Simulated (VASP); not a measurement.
# TiAs (P6_3/mmc) in VASP: single point with r2SCAN

Aim: the single point of TiAs with r2SCAN.

Everything below comes from runs of VASP 6.6.1. Logs are shortened: lines on timing, memory, paths and dates and some standing lists are left out, and cuts for length are marked.

## 1. The cell of the first run

Symmetry: P6_3/mmc, No. 194, hexagonal system. Conventional cell: a = 3.664 Å, b = 3.664 Å, c = 6.115 Å, α = 90.00°, β = 90.00°, γ = 120.00°. Around Ti (site symmetry -3m) lie 6 As at 2.61 Å. Around As (site symmetry -6m2) lie 6 Ti at 2.61 Å.

The cell is a database's computed one.

## 2. Single point, r2SCAN

Contents of POSCAR:

```
TiAs
1.0
    3.6639293622      0.0000000000      0.0000000000
   -1.8319646811      3.1730559053      0.0000000000
    0.0000000000      0.0000000000      6.1150351069
Ti As
2 2
Direct
    0.0000000000      0.0000000000      0.5000000000
    0.0000000000      0.0000000000      0.0000000000
    0.6666666667      0.3333333333      0.7500000000
    0.3333333333      0.6666666667      0.2500000000
```

Contents of INCAR.step1:

```
ALGO     = Normal         # electronic algorithm
EDIFF    = 1E-4           # SCF threshold, eV
ENCUT    = 520            # plane-wave cutoff, eV
GGA      = PE             # functional
ISMEAR   = 0              # smearing method
LASPH    = T              # aspherical terms in the spheres
LCHARG   = F              # write CHGCAR
LREAL    = F              # projectors in reciprocal space
LWAVE    = T              # write WAVECAR
NBANDS   = 25             # bands
NELM     = 100            # most SCF steps
PREC     = Accurate       # precision mode
SIGMA    = 0.1            # smearing width, eV
```

Contents of INCAR.step2:

```
ALGO     = Normal         # electronic algorithm
EDIFF    = 1E-6           # SCF threshold, eV
ENCUT    = 520            # plane-wave cutoff, eV
ISIF     = 2              # what is computed and relaxed
ISMEAR   = 0              # smearing method
ISTART   = 1            
LASPH    = T              # aspherical terms in the spheres
LCHARG   = T              # write CHGCAR
LELF     = T              # ELF
LMIXTAU  = T            
LREAL    = F              # projectors in reciprocal space
LVHAR    = T            
LWAVE    = F              # write WAVECAR
METAGGA  = R2SCAN         # meta-GGA
NBANDS   = 25             # bands
NELM     = 100            # most SCF steps
PREC     = Accurate       # precision mode
SIGMA    = 0.1            # smearing width, eV
```

Contents of KPOINTS:

```
k-points
0
Gamma
  12 12 8
```

Potentials or basis: VASP PAW PBE potentials, release 64 (Ti_sv, As).

On the command line:

```bash
> cat potpaw_PBE.64/Ti_sv/POTCAR potpaw_PBE.64/As/POTCAR > POTCAR
> cp INCAR.step1 INCAR
> mpirun -np 1 vasp_std > vasp.out
> cp INCAR.step2 INCAR
> mpirun -np 1 vasp_std > vasp.out
```

OUTCAR:

```text
EDIFF = 1E-6
   ENCUT = 520
   ISIF = 2
   ISMEAR = 0
   ISTART = 1
   LASPH = T
   LREAL = F
   METAGGA = R2SCAN
   NELM = 100
   PREC = Accurate

 ion  position               nearest neighbor table
   1  0.000  0.000  0.500-   3 2.61   4 2.61   4 2.61   3 2.61   3 2.61   4 2.61
   2  0.000  0.000  0.000-   3 2.61   4 2.61   4 2.61   3 2.61   3 2.61   4 2.61
   3  0.667  0.333  0.750-   1 2.61   2 2.61   1 2.61   2 2.61   1 2.61   2 2.61
   4  0.333  0.667  0.250-   1 2.61   2 2.61   1 2.61   2 2.61   1 2.61   2 2.61

  LATTYP: Found a hexagonal cell.
 ALAT       =     3.6639293622
 C/A-ratio  =     1.6689828057

  Lattice vectors:

 A1 = (   3.6639293622,   0.0000000000,   0.0000000000)
 A2 = (  -1.8319646811,   3.1730559053,   0.0000000000)
 A3 = (   0.0000000000,   0.0000000000,   6.1150351069)

Analysis of symmetry for initial positions (statically):
=====================================================================
 Subroutine PRICEL returns:
 Original cell was already a primitive cell.

 Routine SETGRP: Setting up the symmetry group for a
 hexagonal supercell.

 Subroutine GETGRP returns: Found 24 space group operations
 (whereof 12 operations were pure point group operations)
 out of a pool of 24 trial point group operations.

The static configuration has the point symmetry D_3d.
 The point group associated with its full space group is D_6h.

Analysis of symmetry for dynamics (positions and initial velocities):
=====================================================================
 Subroutine PRICEL returns:
 Original cell was already a primitive cell.

 Routine SETGRP: Setting up the symmetry group for a
 hexagonal supercell.

 Subroutine GETGRP returns: Found 24 space group operations
 (whereof 12 operations were pure point group operations)
 out of a pool of 24 trial point group operations.

The dynamic configuration has the point symmetry D_3d.
 The point group associated with its full space group is D_6h.

 Subroutine INISYM returns: Found 24 space group operations
 (whereof 12 operations are pure point group operations),
 and found     1 'primitive' translations

----------------------------------------------------------------------------------------

                                     Primitive cell

  volume of cell :      71.0925

  direct lattice vectors                    reciprocal lattice vectors
     3.663929362  0.000000000  0.000000000     0.272931026  0.157576801  0.000000000
    -1.831964681  3.173055905  0.000000000     0.000000000  0.315153603  0.000000000
     0.000000000  0.000000000  6.115035107     0.000000000  0.000000000  0.163531359

  length of vectors
     3.663929362  3.663929362  6.115035107     0.315153603  0.315153603  0.163531359

  position of ions in fractional coordinates (direct lattice)
     0.000000000  0.000000000  0.500000000
     0.000000000  0.000000000  0.000000000
     0.666666667  0.333333333  0.750000000
     0.333333333  0.666666667  0.250000000

  ion indices of the primitive-cell ions
   primitive index   ion index
                 1           1
                 2           2
                 3           3
                 4           4

----------------------------------------------------------------------------------------

 KPOINTS: k-points

Automatic generation of k-mesh.
 Grid dimensions read from file:
 generate k-points for:   12   12    8

 Generating k-lattice:

  Cartesian coordinates                     Fractional coordinates (reciprocal lattice)
     0.022744252  0.013131400  0.000000000     0.083333333  0.000000000  0.000000000
     0.000000000  0.026262800  0.000000000     0.000000000  0.083333333  0.000000000
     0.000000000  0.000000000  0.020441420     0.000000000  0.000000000  0.125000000

  Length of vectors
     0.026262800  0.026262800  0.020441420

  Shift w.r.t. Gamma in fractional coordinates (k-lattice)
     0.000000000  0.000000000  0.000000000

 Subroutine IBZKPT returns following result:
 ===========================================

 Found     95 irreducible k-points:

 Following reciprocal coordinates:
            Coordinates               Weight
  0.000000  0.000000  0.000000      1.000000
  0.083333 -0.000000  0.000000      6.000000
  0.166667 -0.000000  0.000000      6.000000
  0.250000 -0.000000  0.000000      6.000000
  0.333333 -0.000000  0.000000      6.000000
  0.416667 -0.000000  0.000000      6.000000
[... 16 lines left out ...]
  0.250000 -0.000000  0.125000     12.000000
  0.333333 -0.000000  0.125000     12.000000
 [... further k-points ...]
   k-points           NKPTS =     95   k-points in BZ     NKDIM =     95   number of bands    NBANDS=     25
   number of dos      NEDOS =    301   number of ions     NIONS =      4
   total plane-waves  NPLWV =  37632
   dimension x,y,z NGX =    28 NGY =   28 NGZ =   48
   dimension x,y,z NGXF=    56 NGYF=   56 NGZF=   96
   ions per type =               2   2
   NGX,Y,Z   is equivalent  to a cutoff of  12.70, 12.70, 13.05 a.u.
   NGXF,Y,Z  is equivalent  to a cutoff of  25.41, 25.41, 26.10 a.u.
 SYSTEM =  unknown system
   PREC   = accura    normal or accurate (medium, high low for compatibility)
   ISTART =      1    job   : 0-new  1-cont  2-samecut
   ICHARG =      0    charge: 1-file 2-atom 10-const
   ISPIN  =      1    spin polarized calculation?
   LNONCOLLINEAR =      F non collinear calculations
   LSORBIT =      F    spin-orbit coupling
   LASPH  =      T    aspherical Exc in radial PAW
   ENCUT  =  520.0 eV  38.22 Ry    6.18 a.u.   6.81  6.81 11.37*2*pi/ulx,y,z
   NELM   =    100;   NELMIN=  2; NELMDL=  0     # of ELM steps
   EDIFF  = 0.1E-05   stopping-criterion for ELM
   LREAL  =      F    real-space projection
   EDIFFG = 0.1E-04   stopping-criterion for IOM
   NSW    =      0    number of steps for IOM
   IBRION =     -1    ionic relax: 0-MD 1-quasi-New 2-CG
   NFREE  =      0    steps in history (QN), initial steepest desc. (CG)
   ISIF   =      2    stress and relaxation
   ISYM   =      2    0-nonsym 1-usesym 2-fastsym
   POTIM  = 0.5000    time-step for ionic-motion
   TEBEG  =    0.0;   TEEND  =   0.0 temperature during run
   PSTRESS=    0.0 pullay stress
   NELECT =      34.0000    total number of electrons
   NUPDOWN=      -1.0000    fix difference up-down
   EMIN   =  10.00;   EMAX   =-10.00  energy-range for DOS
   EFERMI =   0.00;   METHOD = LEGACY
   ISMEAR =     0;   SIGMA  =   0.10  broadening in eV -4-tet -1-fermi 0-gaus
   EFERMI_NEDOS =   21; number of points for ismear=-14 and -15
   IALGO  =     38    algorithm
   IMIX   =      4    mixing-type and parameters
     AMIX     =   0.40;   BMIX     =  1.00
     AMIX_MAG =   1.60;   BMIX_MAG =  1.00
  volume/ion in A,a.u.               =      17.77       119.94
  Fermi-wavevector in a.u.,A,eV,Ry     =   1.280245  2.419313 22.300333  1.639028
  Thomas-Fermi vector in A             =   2.412684
   LORBIT       =      0    0 simple, 1 ext, 2 COOP (PROOUT), +10 PAW based schemes
   METAGGA = R2SCAN    functional components
   LHFCALC =     F    Hartree Fock is set to
   AEXX    =    0.0000 exact exchange contribution
   IVDW    =     0    specifies the selected vdW correction
   LEPSILON=     F    determine dielectric tensor
   LRPA    =     F    only Hartree local field effects (RPA)
 non-spin polarized calculation
 Gauss-broadening in eV      SIGMA  =   0.10
  energy-cutoff  :      520.00
  volume of cell :       71.09
 maximum number of plane-waves:      1941
 NGX is ok and might be reduce to    28
   NGX = 13   NGY = 13   NGZ = 23

 number of electron      34.0000011 magnetization

 Free energy of the ion-electron system (eV)
  ---------------------------------------------------
  ext. energy  EPLUGINS =         0.00000000
  ---------------------------------------------------
  free energy    TOTEN  =       -59.56132613 eV

  energy without entropy =      -59.54487076  energy(sigma->0) =      -59.55309844

 E-fermi :   7.6985     XC(G=0): -11.6964

 val. band max:        7.6982485121   @ k =   0.1667   0.0833   0.5000
 cond. band min:       7.6987147511   @ k =   0.4167  -0.0000   0.3750
 fundamental gap:      0.0004662390
 Fermi energy:         7.6984849501

 k-point     1 :       0.0000    0.0000    0.0000
  band No.  band energies     occupation
      1     -52.2145      2.00000
      2     -52.1898      2.00000
      3     -27.4778      2.00000
      4     -27.4778      2.00000
      5     -27.4506      2.00000
      6     -27.4505      2.00000
[... 17 lines left out ...]
     24      10.6400      0.00000
     25      12.3928      0.00000

 k-point     2 :       0.0833   -0.0000    0.0000
  band No.  band energies     occupation
      1     -52.2142      2.00000
      2     -52.1895      2.00000
      3     -27.4825      2.00000
      4     -27.4789      2.00000
      5     -27.4545      2.00000
      6     -27.4514      2.00000
[... 17 lines left out ...]
     24      10.6258      0.00000
     25      12.0094      0.00000

 k-point     3 :       0.1667   -0.0000    0.0000
  band No.  band energies     occupation
      1     -52.2133      2.00000
      2     -52.1886      2.00000
      3     -27.4953      2.00000
      4     -27.4819      2.00000
      5     -27.4652      2.00000
      6     -27.4538      2.00000
[... 17 lines left out ...]
     24      10.5866      0.00000
     25      11.3617      0.00000

 k-point     4 :       0.2500   -0.0000    0.0000
  band No.  band energies     occupation
      1     -52.2120      2.00000
      2     -52.1874      2.00000
      3     -27.5128      2.00000
      4     -27.4861      2.00000
      5     -27.4798      2.00000
      6     -27.4571      2.00000
[... 17 lines left out ...]
     24      10.7684      0.00000
     25      11.1270      0.00000
[... 477 lines left out ...]
 k-point    22 :       0.1667   -0.0000    0.1250
  band No.  band energies     occupation
      1     -52.2123      2.00000
      2     -52.1896      2.00000
      3     -27.4942      2.00000
      4     -27.4809      2.00000
      5     -27.4664      2.00000
      6     -27.4549      2.00000
[... 17 lines left out ...]
     24      10.4058      0.00000
     25      11.3908      0.00000

 k-point    23 :       0.2500   -0.0000    0.1250
  band No.  band energies     occupation
      1     -52.2110      2.00000
      2     -52.1884      2.00000
      3     -27.5116      2.00000
      4     -27.4850      2.00000
      5     -27.4811      2.00000
      6     -27.4582      2.00000
[... 17 lines left out ...]
     24      10.6161      0.00000
     25      11.1624      0.00000

 k-point    24 :       0.3333   -0.0000    0.1250
  band No.  band energies     occupation
      1     -52.2097      2.00000
      2     -52.1872      2.00000
      3     -27.5289      2.00000
      4     -27.4958      2.00000
      5     -27.4891      2.00000
      6     -27.4615      2.00000
[... 17 lines left out ...]
     24      10.5462      0.00000
     25      11.6964      0.00000

 [... further k-points ...]
[... 5 lines left out ...]
  --------------------------------------------------------------------------------------
  -------------------------------------------------------------------------------------
  Total       -0.2459414     -0.2459414     -0.7885897      0.0000000      0.0000000     -0.0000000
  in kB       -5.5426632     -5.5426632    -17.7720659      0.0000000      0.0000000     -0.0000000
  external PRESSURE =      -9.6191308 kB  Pullay stress =       0.0000000 kB

 VOLUME and BASIS-vectors are now :
 -----------------------------------------------------------------------------
  energy-cutoff  :      520.00
  volume of cell :       71.09
      direct lattice vectors                 reciprocal lattice vectors
     3.663929362  0.000000000  0.000000000     0.272931026  0.157576801  0.000000000
    -1.831964681  3.173055905  0.000000000     0.000000000  0.315153603  0.000000000
     0.000000000  0.000000000  6.115035107     0.000000000  0.000000000  0.163531359

 POSITION                                       TOTAL-FORCE (eV/Angst)
 -----------------------------------------------------------------------------------
      0.00000      0.00000      3.05752         0.000000      0.000000     -0.000000
      0.00000      0.00000      0.00000         0.000000      0.000000     -0.000000
      1.83196      1.05769      4.58628         0.000000     -0.000000      0.000000
     -0.00000      2.11537      1.52876        -0.000000     -0.000000      0.000000
 -----------------------------------------------------------------------------------
    total drift:                               -0.000000      0.000000      0.000000

  FREE ENERGIE OF THE ION-ELECTRON SYSTEM (eV)
  ---------------------------------------------------
  free  energy   TOTEN  =       -59.5613261278 eV

  energy  without entropy=      -59.5448707590  energy(sigma->0) =      -59.55309844
```

Run time: 13 min. Hardware: 1 thread of AMD EPYC 7R43 (Zen 3), shared host; peak memory 0.27 GiB.

Results:

* Free energy: -59.5613 eV
* Pressure: -1.0 GPa
* Band gap on the k mesh: none (metal or under the smearing width)

Stress tensor (GPa, compression positive):
```
-0.55  0.00  0.00
 0.00 -0.55  0.00
 0.00  0.00 -1.78
```

Caveat: the PAW data sets were made with another functional, which shifts forces and pressure a little.
